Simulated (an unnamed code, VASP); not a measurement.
## Cross-check of Li2MgH4 (Pbam) between VASP and the unnamed code

Aim: how closely do two programs agree when they are given the same cell, functional and k mesh? The cell is taken from a series of runs on this material, whose earlier steps may have relaxed, scaled, displaced or heated it; both programs get it as it stands.

Method: plane waves, with VASP 6.6.1 beside it; PBEsol, in the unnamed code.

## (1) The starting structure

The structure is orthorhombic, space group Pbam (No. 55). The conventional cell has a = 4.924 Å, b = 9.301 Å, c = 2.925 Å, α = 90.00°, β = 90.00°, γ = 90.00°. Nearest to Li lie 4 H at 1.92 to 2.10 Å. Nearest to Mg lie 6 H at 1.96 Å. Nearest to H lie 2 Li at 1.92 to 2.10 Å and 2 Mg at 1.96 Å. Nearest to H lie 1 Mg at 1.96 Å and 2 Li at 1.98 Å. Farther neighbours are not listed.

## (2) the unnamed code: relaxation of cell and atoms, PBEsol

The unnamed code runs on its default PAW (the set named soft_2) files.

The relaxed volume is the usual yardstick between codes: in a stiff, nearly cubic crystal its relative difference is about their pressure difference at one cell divided by the bulk modulus.

The input, input.yaml:

```yaml
crystal:
  lattice:
    - [4.923627, 0.0, 0.0]
    - [0.0, 9.30054, 0.0]
    - [0.0, 0.0, 2.924929]
  atoms:
    - { symbol: Li, position: [0.982448, 0.289465, 0.5] }
    - { symbol: Li, position: [0.017552, 0.710535, 0.5] }
    - { symbol: Li, position: [0.482448, 0.210535, 0.5] }
    - { symbol: Li, position: [0.517552, 0.789465, 0.5] }
    - { symbol: Mg, position: [0.5, 0.5, 0.0] }
    - { symbol: Mg, position: [0.0, 0.0, 0.0] }
    - { symbol: H, position: [0.705988, 0.58711, 0.5] }
    - { symbol: H, position: [0.294012, 0.41289, 0.5] }
    - { symbol: H, position: [0.205988, 0.91289, 0.5] }
    - { symbol: H, position: [0.794012, 0.08711, 0.5] }
    - { symbol: H, position: [0.717857, 0.322984, 0.0] }
    - { symbol: H, position: [0.282143, 0.677016, 0.0] }
    - { symbol: H, position: [0.217857, 0.177016, 0.0] }
    - { symbol: H, position: [0.782143, 0.822984, 0.0] }
basis:
  ecutwfc: 420
  xc_grid: 2
hamiltonian:
  xc: pbesol
kpoints:
  mp_grid: { grid: [6, 3, 9] }
scf:
  occupations: { method: fermi_dirac, width: 0.01 }
  max_iter: 150
output:
  forces: true
  stress: true
relax:
  f_tol: 0.01
  max_steps: 60
  cell: {}
checkpoint:
  write: "../pbesol.run"
  compress: false
  write_wavefunctions: false
  write_every: 100000
```

Command:

```
$ dft run input.yaml --threads 1 --pin off --max-ram 2355MiB --backend cpu --events-out ev --progress --plain --runs-dir out
```

Numbers of over 12 decimals in the logs are rounded to 6 here.

The program printed:

```text
Engine: dft, aarch64-unknown-linux-gnu
Pseudopotentials: kind: paw
Pseudopotential: Li, paw, valence charge 3, recommended cutoff 420 eV (normal), Li.paw
Pseudopotential: Mg, paw, valence charge 10, recommended cutoff 420 eV (normal), Mg.paw
Pseudopotential: H, paw, valence charge 1, recommended cutoff 420 eV (normal), H.paw
Functional definition: PBEsol
  exchange = pbesol_x
  correlation = pbesol_c
Crystal: 14 atoms, lattice volume = 133.939 Å³
Basis set: ecut = 420 eV, 2615 PW (Γ), exchange–correlation on 72×128×40 points (8 copies of the dense FFT grid, shifted against one another)
Bands: 34, of which v1, the nominal top of the filled ones, is band 20 counted from 1 (19 counted from 0)
Symmetry: 8 space group operations
Space group: Pbam (ITA 55), of the structure as read, at distance tolerance 5.1e-5 Å
k-points: 40 of 162
Non-local potential: Li, projectors of the file, l = 0: 3, l = 1: 2, l = 2: 1
Non-local potential: Mg, projectors of the file, l = 0: 3, l = 1: 2, l = 2: 1
Non-local potential: H, projectors of the file, l = 0: 2, l = 1: 1
PAW form: soft (Blöchl's): semilocal exchange-correlation on the pseudo side does not see the compensation charge
PAW frozen core: Mg, regenerated for the run's functional, and the local potential with it (the file was generated under x = pbe(κ = 0.804, μ = 0.219515), c = pbe(β = 0.066725))
PAW one-centre angular grid: Li, 110 points (default); XC on 64 Gauss nodes
PAW one-centre angular grid: Mg, 110 points (default); XC on 64 Gauss nodes
PAW one-centre angular grid: H, 110 points (default); XC on 64 Gauss nodes
Initial density: superposition of atomic densities (neutral atoms: chi_scale 0, normalization atom), corrected by the library's trained network
Initial wavefunctions: pseudopotential atomic-orbital guess
Functional: x = pbesol(κ = 0.804, μ = 0.123457), c = pbesol(β = 0.046)
SCF iter   1: F=—  HF=-4765.506190 eV  |F-HF|=—  |Δ(HF+E_count)|=         —  Δρ=7.14e-3  dr2=4.99e-2  ethr=1.77e-3  ⟨swp⟩=6.6  Hψ=6782  notcnv=0  defer=84
preconditioner: auto → Resta (q_TF=auto, 2.231 Å⁻¹)  ε∞=2.7  [insulator: Δε(μ)=3.471 eV  Ē_g=9.855 eV  σ=0.010 eV  W_gap=1.00  n_scr=18 (ndim 8)  ℏωp=12.8 eV  f_vac=0.001  D(μ)=0.00/eV (n_scr^D=0)  ε∞_Penn≈2.7]
SCF iter   2: F=—  HF=-4765.489872 eV  |F-HF|=—  |Δ(HF+E_count)|=   1.63e-2  Δρ=3.24e-3  dr2=1.10e-2  ethr=1.25e-4  ⟨swp⟩=1.5  Hψ=1726  notcnv=0  defer=235
SCF iter   3: F=—  HF=-4765.485850 eV  |F-HF|=—  |Δ(HF+E_count)|=   4.02e-3  Δρ=2.16e-4  dr2=4.20e-5  ethr=2.75e-5  ⟨swp⟩=2.0  Hψ=1612  notcnv=0  defer=314
SCF iter   4: F=—  HF=-4765.485880 eV  |F-HF|=—  |Δ(HF+E_count)|=   2.99e-5  Δρ=6.54e-5  dr2=2.87e-6  ethr=1.05e-7  ⟨swp⟩=2.0  Hψ=1846  notcnv=0  defer=314
SCF iter   5: F=—  HF=-4765.485879 eV  |F-HF|=—  |Δ(HF+E_count)|=   6.20e-7  Δρ=1.37e-5  dr2=2.46e-7  ethr=7.18e-9  ⟨swp⟩=2.0  Hψ=1794  notcnv=0  defer=314
SCF iter   6: F=-4765.485879 eV  HF=-4765.485879 eV  |F-HF|=1.72e-8  |Δ(HF+E_count)|=   2.11e-7  Δρ=2.92e-6  dr2=1.49e-8  ethr=2.50e-10  ⟨swp⟩=4.0  Hψ=3432  notcnv=0
SCF 1 converged in 6 iterations: F = -4765.485879 eV  dr2 = 1.49e-8
  greatest PAW one-centre occupation: 1.000 electrons in one spin orbital (limit 2), on the Mg atom at site 5 (counted from 0), in its partial waves of l = 0
relax step   1: F+E_penalty+E_count = -4765.48587930 eV  Δ(F+E_penalty+E_count) = +0.000e0 eV  max|allowed force component| = 4.181e-2 eV/Å  Δτ_max = 0.0000 Å  P = -1.010 GPa  Ω = 133.939 Å³  (6 SCF iters, dr2 threshold 1.00e-7 eV, accepted)
[...]
relax step   2: F+E_penalty+E_count = -4765.50122724 eV  Δ(F+E_penalty+E_count) = -1.535e-2 eV  max|allowed force component| = 5.674e-2 eV/Å  Δτ_max = 0.0482 Å  P = +0.010 GPa  Ω = 129.544 Å³  energy of the carried Pulay correction = +2.836e-3 eV  (5 SCF iters, dr2 threshold 1.40e-6 eV, accepted)
[...]
relax step   3: F+E_penalty+E_count = -4765.50415358 eV  Δ(F+E_penalty+E_count) = -2.926e-3 eV  max|allowed force component| = 1.967e-2 eV/Å  Δτ_max = 0.0198 Å  P = +0.118 GPa  Ω = 129.582 Å³  energy of the carried Pulay correction = +2.812e-3 eV  (5 SCF iters, dr2 threshold 2.01e-7 eV, accepted)
[...]
relax step   4: F+E_penalty+E_count = -4765.50443209 eV  Δ(F+E_penalty+E_count) = -2.785e-4 eV  max|allowed force component| = 5.669e-3 eV/Å  Δτ_max = 0.0033 Å  P = +0.004 GPa  Ω = 129.817 Å³  energy of the carried Pulay correction = +2.657e-3 eV  (4 SCF iters, dr2 threshold 1.02e-7 eV, accepted)
[...]
relax step   5: F+E_penalty+E_count = -4765.50194754 eV  Δ(F+E_penalty+E_count) = +2.485e-3 eV  max|allowed force component| = 5.599e-3 eV/Å  Δτ_max = 0.0000 Å  P = -0.011 GPa  Ω = 129.817 Å³  stress off target by 4.19e-2 GPa  SCF on the basis re-selected at this cell (its energy is not comparable with the rows above)  (4 SCF iters)
basis re-selected at this cell: Δ(F+E_penalty+E_count) = +2.485e-3 eV, ΔP = -0.015 GPa vs the last step (what re-selecting the basis moved, of the pressure what is left beyond the Pulay correction that the steps carried, after the strain that the cell walked since its last selection, with what the two solves' SCF thresholds leave and, on support functions, any second-order correction that the steps lacked; it is no m [...]
SCF converged after 4 iterations
Free energy (F): -4765.501948 eV
Harris-Foulkes:  -4765.501948 eV  (|F-HF|=8.28e-11)
Internal energy: -4765.501948 eV  (E = F + TS)
E sigma→0 (E₀):  -4765.501948 eV
Fermi energy:    2.912133 eV
--- Per-component energies (eV) ---
  E_band       = -1117.041586
  E_kinetic    = 349.132674
  E_local      = -4226.281197  (includes V_loc(G=0)·N_el)
  E_nonlocal   = 70.052122
  E_hartree    = 1508.895569
  E_xc         = -172.527036
  E_vxc        = -224.295951  (∫ρ·V_xc dr)
  E_paw        = -643.745231  (= ΣΔE_a)
  E_vpaw       = -103.431088  (= ΣTr[D̂ρ^β])
  E_aug_tail   = -0.009411  (compensation charges beyond the density's cutoff)
  E_ewald      = -1651.137163
  E_core_change = 0.117725  (= ΣΔE_core)
  E_smearing   = -0.000000  (= −TS)
  E_closure    = 0.000000  (closes the sum)
  Σ components = -4765.501948   (vs F -4765.501948, Δ=0.00e0)
--- Forces (eV/Å), atoms counted from 1 ---
  atom   1  Li     0.00209784     0.00559880     0.00000000
  atom   2  Li    -0.00209784    -0.00559880     0.00000000
  atom   3  Li     0.00209784    -0.00559880     0.00000000
  atom   4  Li    -0.00209784     0.00559880     0.00000000
  atom   5  Mg    -0.00000000     0.00000000     0.00000000
  atom   6  Mg     0.00000000     0.00000000     0.00000000
  atom   7  H      0.00319699    -0.00256897     0.00000000
  atom   8  H     -0.00319699     0.00256897     0.00000000
  atom   9  H      0.00319699     0.00256897     0.00000000
  atom  10  H     -0.00319699    -0.00256897     0.00000000
  atom  11  H      0.00266188    -0.00335836     0.00000000
  atom  12  H     -0.00266188     0.00335836     0.00000000
  atom  13  H      0.00266188     0.00335836     0.00000000
  atom  14  H     -0.00266188    -0.00335836     0.00000000
  max |Σ_I F_I| component: 1.73e-18 eV/Å
--- Stress (GPa, compression-positive) ---
       -0.041858       0.000000       0.000000
        0.000000       0.011331       0.000000
        0.000000       0.000000      -0.002490
  P = ⅓ Tr σ = -0.0110 GPa (-0.110 kbar)
--- Relaxed structure (4 steps of the walk, 4 accepted, 1 SCFs on fresh bases) ---
  F+E_penalty+E_count = -4765.50194754 eV   max|allowed force component| = 5.599e-3 eV/Å   (the final SCF, on the basis selected at the relaxed cell)
  cell:  # Å, volume = 129.8170 Å³
    - [4.872677, 0.0, 0.0]
    - [0.0, 9.166784, 0.0]
    - [0.0, 0.0, 2.906344]
  atoms:
    - { symbol: Li, position: [0.978701, 0.290156, 0.500000] }
    - { symbol: Li, position: [0.021299, 0.709844, 0.500000] }
    - { symbol: Li, position: [0.478701, 0.209844, 0.500000] }
    - { symbol: Li, position: [0.521299, 0.790156, 0.500000] }
    - { symbol: Mg, position: [0.500000, 0.500000, 0.0] }
    - { symbol: Mg, position: [0, -2.1649477560767686e-19, 0.0] }
    - { symbol: H, position: [0.709795, 0.586705, 0.500000] }
    - { symbol: H, position: [0.290205, 0.413295, 0.500000] }
    - { symbol: H, position: [0.209795, 0.913295, 0.500000] }
    - { symbol: H, position: [0.790205, 0.086705, 0.500000] }
    - { symbol: H, position: [0.714757, 0.319964, 0.0] }
    - { symbol: H, position: [0.285243, 0.680036, 0.0] }
    - { symbol: H, position: [0.214757, 0.180036, 0.0] }
    - { symbol: H, position: [0.785243, 0.819964, 0.0] }
```

The job ended after 31 s (1 thread of Arm Neoverse V2, shared host; peak memory 0.44 GiB).

The column dr2 measures how far the density is from self-consistency, as an energy; F and HF (Harris–Foulkes) agree once it is small.

(Continued in part 2 of 2.)

[Lines on the potential files, build, host, timing and source positions are cut from VASP's logs without a mark.]

[Logs are printed without paths, hosts, clocks, repeated set-up lines and the standing remarks that a program may print on its own settings, such as how far it seeks lower states.]

[Hosts, paths, dates, database ids (printed as entryN), source tags and the programs' standing remarks are cut or masked in the printed files.]

[VASP runs that did not converge can be left out without a line of their own.]
